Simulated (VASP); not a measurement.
# NaFe2P2O8 (P-1) in VASP: single point with PBEsol+U

Aim: the single point of NaFe2P2O8 with PBEsol+U.

Everything below comes from runs of VASP 6.6.1. Logs are shortened: lines on timing, memory, paths and dates and some standing lists are left out, and cuts for length are marked.

## (1) The structure

The typed cell holds 26 atoms: a = 5.146 Å, b = 8.955 Å, c = 9.049 Å, α = 97.11°, β = 104.70°, γ = 101.56°.

The cell comes from a database or a generator and needn't be the stable form of this composition.

## (2) Single point, PBEsol+U, collinear spin, typed start

File INCAR:

```
SYSTEM = NaFe2P2O8
ALGO = Normal
EDIFF = 1E-7
ENCUT = 520
GGA = PS
ISIF = 2
ISMEAR = -1
ISPIN = 2
KPAR = 4
LASPH = .TRUE.
LCHARG = .TRUE.
LDAU = .TRUE.
LDAUJ = 0 0 0 0
LDAUL = 2 -1 -1 -1
LDAUPRINT = 1
LDAUTYPE = 2
LDAUU = 4 0 0 0
LMAXMIX = 4
LORBIT = 11
LREAL = Auto
LVHAR = .TRUE.
LWAVE = .FALSE.
MAGMOM = 4.5 4.5 4.5 4.5 0 0 0 0 0 0 0 0 0 0 0 0 0 0 0 0 0 0 0 0 0 0
NBANDS = 104
NELM = 150
PREC = Accurate
SIGMA = 0.02
```

File KPOINTS:

```
k-points
0
G
  4 2 2
  0 0 0
```

File POSCAR:

```
NaFe2P2O8
1.0
    5.1456440000      0.0000000000      0.0000000000
   -1.7938600000      8.7730620000      0.0000000000
   -2.2954160000     -1.6124000000      8.6028610000
Fe P Na O
4 4 2 16
Direct
    0.7888861154      0.2449436645      0.4062780070
    0.2111138846      0.7550563355      0.5937219930
    0.3264865289      0.3754944211      0.1038121092
    0.6735134711      0.6245055789      0.8961878908
    0.1904847883      0.0797614648      0.2796719320
    0.8095152117      0.9202385352      0.7203280680
    0.0828966156      0.4528074390      0.7523900417
    0.9171033844      0.5471925610      0.2476099583
    0.4199322313      0.1937955836      0.7016642037
    0.5800677687      0.8062044164      0.2983357963
    0.4367598351      0.1762777081      0.4288665857
    0.5632401649      0.8237222919      0.5711334143
    0.0482166915      0.3451341872      0.5966103271
    0.9517833085      0.6548658128      0.4033896729
    0.9178472582      0.0788145834      0.3313427328
    0.0821527418      0.9211854166      0.6686572672
    0.7116455904      0.5974432484      0.1182384167
    0.2883544096      0.4025567516      0.8817615833
    0.1948915094      0.5430056856      0.2193066874
    0.8051084906      0.4569943144      0.7806933126
    0.7499604352      0.3814626843      0.2568457810
    0.2500395648      0.6185373157      0.7431542190
    0.2169717269      0.9169375691      0.2437230141
    0.7830282731      0.0830624309      0.7562769859
    0.1929991344      0.1750952995      0.1503028752
    0.8070008656      0.8249047005      0.8496971248
```

Potentials or basis: VASP PAW PBE potentials, release 64 (Fe, P, Na_pv, O).

Run with:

```console
> cat potpaw_PBE.64/Fe/POTCAR potpaw_PBE.64/P/POTCAR potpaw_PBE.64/Na_pv/POTCAR potpaw_PBE.64/O/POTCAR > POTCAR
> mpirun -np 4 vasp_std > vasp.out
```

OUTCAR:

```text
SYSTEM = NaFe2P2O8
   EDIFF = 1E-7
   ENCUT = 520
   GGA = PS
   ISIF = 2
   ISMEAR = -1
   ISPIN = 2
   LASPH = .TRUE.
   LORBIT = 11
   LREAL = Auto
   NELM = 150
   PREC = Accurate

 ion  position               nearest neighbor table
   1  0.789  0.245  0.406-  11 1.86  15 1.87  13 1.88  21 1.93   5 2.99
   2  0.211  0.755  0.594-  12 1.86  16 1.87  14 1.88  22 1.93   6 2.99
   3  0.326  0.375  0.104-  25 1.93  18 2.02  19 2.04  21 2.25  17 2.47   8 2.99
   4  0.674  0.625  0.896-  26 1.93  17 2.02  20 2.04  22 2.25  18 2.47   7 2.99
   5  0.190  0.080  0.280-  23 1.49  25 1.53  15 1.59  11 1.61   1 2.99
   6  0.810  0.920  0.720-  24 1.49  26 1.53  16 1.59  12 1.61   2 2.99
   7  0.083  0.453  0.752-  20 1.52  18 1.54  13 1.55  22 1.58   4 2.99
   8  0.917  0.547  0.248-  19 1.52  17 1.54  14 1.55  21 1.58   3 2.99
   9  0.420  0.194  0.702-  24 2.26
  10  0.580  0.806  0.298-  23 2.26
  11  0.437  0.176  0.429-   5 1.61   1 1.86
  12  0.563  0.824  0.571-   6 1.61   2 1.86
  13  0.048  0.345  0.597-   7 1.55   1 1.88
  14  0.952  0.655  0.403-   8 1.55   2 1.88
  15  0.918  0.079  0.331-   5 1.59   1 1.87
  16  0.082  0.921  0.669-   6 1.59   2 1.87
  17  0.712  0.597  0.118-   8 1.54   4 2.02   3 2.47
  18  0.288  0.403  0.882-   7 1.54   3 2.02   4 2.47
  19  0.195  0.543  0.219-   8 1.52   3 2.04
  20  0.805  0.457  0.781-   7 1.52   4 2.04
  21  0.750  0.381  0.257-   8 1.58   1 1.93   3 2.25
  22  0.250  0.619  0.743-   7 1.58   2 1.93   4 2.25
  23  0.217  0.917  0.244-   5 1.49  10 2.26
  24  0.783  0.083  0.756-   6 1.49   9 2.26
  25  0.193  0.175  0.150-   5 1.53   3 1.93
  26  0.807  0.825  0.850-   6 1.53   4 1.93

  LATTYP: Found a triclinic cell.
 ALAT       =     8.9545826567
 B/A-ratio  =     1.0487973570
 C/A-ratio  =     1.0279702817
 COS(alpha) =     0.0531215656
 COS(beta)  =     0.2336433073
 COS(gamma) =     0.8437125556

  Lattice vectors:

 A1 = (  -1.7938600000,   8.7730620000,   0.0000000000)
 A2 = (   3.3517840000,   8.7730620000,   0.0000000000)
 A3 = (  -2.8502280000,   1.6124000000,  -8.6028610000)

Analysis of symmetry for initial positions (statically):
=====================================================================
 Subroutine PRICEL returns:
 Original cell was already a primitive cell.

 Routine SETGRP: Setting up the symmetry group for a
 triclinic supercell.

 Subroutine GETGRP returns: Found  2 space group operations
 (whereof  2 operations were pure point group operations)
 out of a pool of  2 trial point group operations.

The static configuration has the point symmetry S_2 .

Analysis of symmetry for dynamics (positions and initial velocities):
=====================================================================
 Subroutine PRICEL returns:
 Original cell was already a primitive cell.

 Routine SETGRP: Setting up the symmetry group for a
 triclinic supercell.

 Subroutine GETGRP returns: Found  2 space group operations
 (whereof  2 operations were pure point group operations)
 out of a pool of  2 trial point group operations.

The dynamic configuration has the point symmetry S_2 .

Analysis of structural, dynamic, and magnetic symmetry:
=====================================================================
 Subroutine PRICEL returns:
 Original cell was already a primitive cell.

 Routine SETGRP: Setting up the symmetry group for a
 triclinic supercell.

 Subroutine GETGRP returns: Found  2 space group operations
 (whereof  2 operations were pure point group operations)
 out of a pool of  2 trial point group operations.

The overall configuration has the point symmetry S_2 .

 Subroutine INISYM returns: Found  2 space group operations
 (whereof  2 operations are pure point group operations),
 and found     1 'primitive' translations

----------------------------------------------------------------------------------------
[... 151 lines left out ...]
  Thomas-Fermi vector in A             =   2.358331
   LORBIT       =     11    0 simple, 1 ext, 2 COOP (PROOUT), +10 PAW based schemes
 LDA+U is selected, type is set to LDAUTYPE =  2
   angular momentum for each species LDAUL =     2   -1   -1   -1
   U (eV)           for each species LDAUU =   4.0  0.0  0.0  0.0
   J (eV)           for each species LDAUJ =   0.0  0.0  0.0  0.0
   GGA     = PS    functional components
   LHFCALC =     F    Hartree Fock is set to
   AEXX    =    0.0000 exact exchange contribution
   IVDW    =     0    specifies the selected vdW correction
   LEPSILON=     F    determine dielectric tensor
   LRPA    =     F    only Hartree local field effects (RPA)
 spin polarized calculation
  energy-cutoff  :      520.00
  volume of cell :      388.36
 maximum number of plane-waves:     10502
 NGX is ok and might be reduce to    40
   NGX = 19   NGY = 33   NGZ = 33

atom =   1  type =  1  l = 2

 onsite density matrix

spin component  1
[... 116 lines left out ...]
  o =  0.0372  v =  0.0000  0.0000  0.0000  0.0000  0.0000  0.2735  0.2628  0.3067 -0.8717 -0.0474      0.0000  0.0000  0.0000  0.0000  0.0000  0.0000  0.0000  0.0000  0.0000  0.0000
  o =  0.0443  v =  0.0000  0.0000  0.0000  0.0000  0.0000 -0.7987 -0.2991  0.1360 -0.2697 -0.4260      0.0000  0.0000  0.0000  0.0000  0.0000  0.0000  0.0000  0.0000  0.0000  0.0000
  o =  0.0751  v =  0.0000  0.0000  0.0000  0.0000  0.0000  0.0954 -0.5160  0.7664  0.1251  0.3488      0.0000  0.0000  0.0000  0.0000  0.0000  0.0000  0.0000  0.0000  0.0000  0.0000
  o =  0.1010  v =  0.0000  0.0000  0.0000  0.0000  0.0000  0.5158 -0.6050 -0.2029 -0.0611 -0.5683      0.0000  0.0000  0.0000  0.0000  0.0000  0.0000  0.0000  0.0000  0.0000  0.0000
  o =  0.9477  v =  0.0000  0.0000  0.0000  0.0000  0.0000 -0.1106 -0.4573 -0.5088 -0.3848  0.6096      0.0000  0.0000  0.0000  0.0000  0.0000  0.0000  0.0000  0.0000  0.0000  0.0000
  o =  0.9640  v =  0.0782  0.4859  0.4749  0.4009 -0.6095  0.0000  0.0000  0.0000  0.0000  0.0000      0.0000  0.0000  0.0000  0.0000  0.0000  0.0000  0.0000  0.0000  0.0000  0.0000
  o =  0.9728  v = -0.6645 -0.4667 -0.1787  0.4790 -0.2815  0.0000  0.0000  0.0000  0.0000  0.0000      0.0000  0.0000  0.0000  0.0000  0.0000  0.0000  0.0000  0.0000  0.0000  0.0000
  o =  0.9771  v =  0.3624  0.1182 -0.2749  0.7695  0.4325  0.0000  0.0000  0.0000  0.0000  0.0000      0.0000  0.0000  0.0000  0.0000  0.0000  0.0000  0.0000  0.0000  0.0000  0.0000
  o =  0.9916  v =  0.2921 -0.6385  0.6860  0.1242  0.1448  0.0000  0.0000  0.0000  0.0000  0.0000      0.0000  0.0000  0.0000  0.0000  0.0000  0.0000  0.0000  0.0000  0.0000  0.0000
  o =  0.9995  v = -0.5794  0.3529  0.4430  0.0486  0.5841  0.0000  0.0000  0.0000  0.0000  0.0000      0.0000  0.0000  0.0000  0.0000  0.0000  0.0000  0.0000  0.0000  0.0000  0.0000

 number of electron     161.9999997 magnetization      18.0000018

 Free energy of the ion-electron system (eV)
  ---------------------------------------------------
  ext. energy  EPLUGINS =         0.00000000
  ---------------------------------------------------
  free energy    TOTEN  =      -187.01835678 eV

  energy without entropy =     -187.01835678  energy(sigma->0) =     -187.01835678

 E-fermi :   1.3797     XC(G=0):  -8.7111

 val. band max:        0.8987846791   @ k =   0.5000   0.5000   0.0000
 cond. band min:       2.0293383317   @ k =   0.0000   0.5000   0.0000
 fundamental gap:      1.1305536526
 Fermi energy:         1.3797448101

 spin component 1

 k-point     1 :       0.0000    0.0000    0.0000
  band No.  band energies     occupation
      1     -20.9475      1.00000
      2     -20.8998      1.00000
      3     -20.8284      1.00000
      4     -20.8246      1.00000
      5     -20.8015      1.00000
      6     -20.7991      1.00000
[... 1141 lines left out ...]
     92       6.6434      0.00000
     93       6.8908      0.00000
 Fermi energy:         1.3797448101

 spin component 2

 k-point     1 :       0.0000    0.0000    0.0000
  band No.  band energies     occupation
      1     -20.8710      1.00000
      2     -20.8479      1.00000
      3     -20.8245      1.00000
      4     -20.8210      1.00000
      5     -20.7974      1.00000
      6     -20.7957      1.00000
[... 1141 lines left out ...]
     92       7.0705      0.00000
     93       7.4499      0.00000
 [bands above 93 left out]

------------------------ aborting loop because EDIFF is reached ----------------------------------------

  FORCE on cell =-STRESS in cart. coord.  units (eV):
  Direction    XX          YY          ZZ          XY          YZ          ZX
  --------------------------------------------------------------------------------------
  -------------------------------------------------------------------------------------
  Total       -4.8466383     -4.8744449     -4.4244775     -0.4667836      1.4646308      0.7886263
  in kB      -19.9948133    -20.1095292    -18.2531884     -1.9257165      6.0423365      3.2534789
  external PRESSURE =     -19.4525103 kB  Pullay stress =       0.0000000 kB

 VOLUME and BASIS-vectors are now :
 -----------------------------------------------------------------------------
  energy-cutoff  :      520.00
  volume of cell :      388.36
      direct lattice vectors                 reciprocal lattice vectors
     5.145644000  0.000000000  0.000000000     0.194339134  0.039737232  0.059301373
    -1.793860000  8.773062000  0.000000000     0.000000000  0.113985288  0.021363809
    -2.295416000 -1.612400000  8.602861000     0.000000000  0.000000000  0.116240400

 POSITION                                       TOTAL-FORCE (eV/Angst)
 -----------------------------------------------------------------------------------
      2.68736      1.49382      3.49515         0.010576     -0.027209     -0.006607
     -1.63099      5.66684      5.10771        -0.010576      0.027209      0.006607
      0.76811      3.12685      0.89308         0.029012      0.026778      0.019528
      0.28826      4.03381      7.70978        -0.029012     -0.026778     -0.019528
      0.19512      0.24881      2.40598        -0.015440     -0.002548      0.017610
      0.86125      6.91185      6.19688         0.015440      0.002548     -0.017610
[... 18 lines left out ...]
      0.33400      1.29377      1.29303         0.024455      0.101610     -0.041701
      0.72237      5.86689      7.30983        -0.024455     -0.101610      0.041701
 -----------------------------------------------------------------------------------
    total drift:                               -0.000000      0.000000      0.000000

  FREE ENERGIE OF THE ION-ELECTRON SYSTEM (eV)
  ---------------------------------------------------
  free  energy   TOTEN  =      -187.0183567768 eV

  energy  without entropy=     -187.0183567768  energy(sigma->0) =     -187.01835678

 total charge

# of ion       s       p       d       tot
------------------------------------------
    1        0.408   0.583   5.875   6.867
    2        0.408   0.583   5.875   6.867
    3        0.274   0.345   6.088   6.708
    4        0.274   0.345   6.088   6.708
    5        0.914   1.506   0.000   2.420
    6        0.914   1.506   0.000   2.420
[... 18 lines left out ...]
   25        1.555   3.587   0.000   5.143
   26        1.555   3.587   0.000   5.143
--------------------------------------------------
tot         30.019  76.935  23.927 130.881

 magnetization (x)

# of ion       s       p       d       tot
------------------------------------------
    1        0.018   0.069   4.137   4.224
    2        0.018   0.069   4.137   4.224
    3        0.026   0.033   3.695   3.754
    4        0.026   0.033   3.695   3.754
    5        0.004   0.008   0.000   0.012
    6        0.004   0.008   0.000   0.012
[... 18 lines left out ...]
   25        0.003   0.051   0.000   0.054
   26        0.003   0.051   0.000   0.054
--------------------------------------------------
tot          0.185   1.580  15.662  17.428
```

Run time: 9.9 min. Hardware: 4 MPI ranks of Intel Xeon 6975P-C (Granite Rapids), shared host; peak memory 1 GiB.

Results:

- Free energy: -187.0184 eV
- Pressure: -1.9 GPa
- Largest force: 0.183 eV/Å
- Band gap on the k mesh: 1.13 eV, indirect (least direct gap 1.15 eV)
- Net moment: 18.00 μB per cell
- Site moments: Fe +4.22, +3.75; P +0.01, +0.02; Na +0.00; O +0.16, +0.11, +0.15, +0.05, +0.03 μB
- Valence electrons inside the program's atomic spheres: Fe 6.87, 6.71; P 2.42; Na 6.01; O 5.11, 5.14, 5.12, 5.13

Forces in eV/Å, atoms in the order of the input:
```
Fe   0.011 -0.027 -0.007
Fe  -0.011  0.027  0.007
Fe   0.029  0.027  0.020
Fe  -0.029 -0.027 -0.020
P   -0.015 -0.003  0.018
P    0.015  0.003 -0.018
P    0.004 -0.008 -0.003
P   -0.004  0.008  0.003
Na  -0.011 -0.005 -0.001
Na   0.011  0.005  0.001
O    0.137  0.052 -0.020
O   -0.137 -0.052  0.020
O   -0.067 -0.035 -0.157
O    0.067  0.035  0.157
O   -0.109  0.133  0.061
O    0.109 -0.133 -0.061
O   -0.034  0.023 -0.097
O    0.034 -0.023  0.097
O    0.072 -0.075 -0.054
O   -0.072  0.075  0.054
O   -0.042 -0.109  0.087
O    0.042  0.109 -0.087
O    0.006 -0.048 -0.015
O   -0.006  0.048  0.015
O    0.024  0.102 -0.042
O   -0.024 -0.102  0.042
```

Eigenvalues of the final occupation matrices:
| site | spin | trace | eigenvalues |
| --- | --- | --- | --- |
| site 1 d | 1 | 5.02 | 0.98 0.98 1.02 1.02 1.02 |
| site 1 d | 2 | 0.88 | 0.10 0.11 0.20 0.22 0.25 |
| site 2 d | 1 | 5.02 | 0.98 0.98 1.02 1.02 1.02 |
| site 2 d | 2 | 0.88 | 0.10 0.11 0.20 0.22 0.25 |
| site 3 d | 1 | 4.91 | 0.96 0.97 0.98 0.99 1.00 |
| site 3 d | 2 | 1.21 | 0.04 0.04 0.08 0.10 0.95 |
| site 4 d | 1 | 4.91 | 0.96 0.97 0.98 0.99 1.00 |
| site 4 d | 2 | 1.21 | 0.04 0.04 0.08 0.10 0.95 |

Caveat: the PAW data sets were made with another functional, which shifts forces and pressure a little.
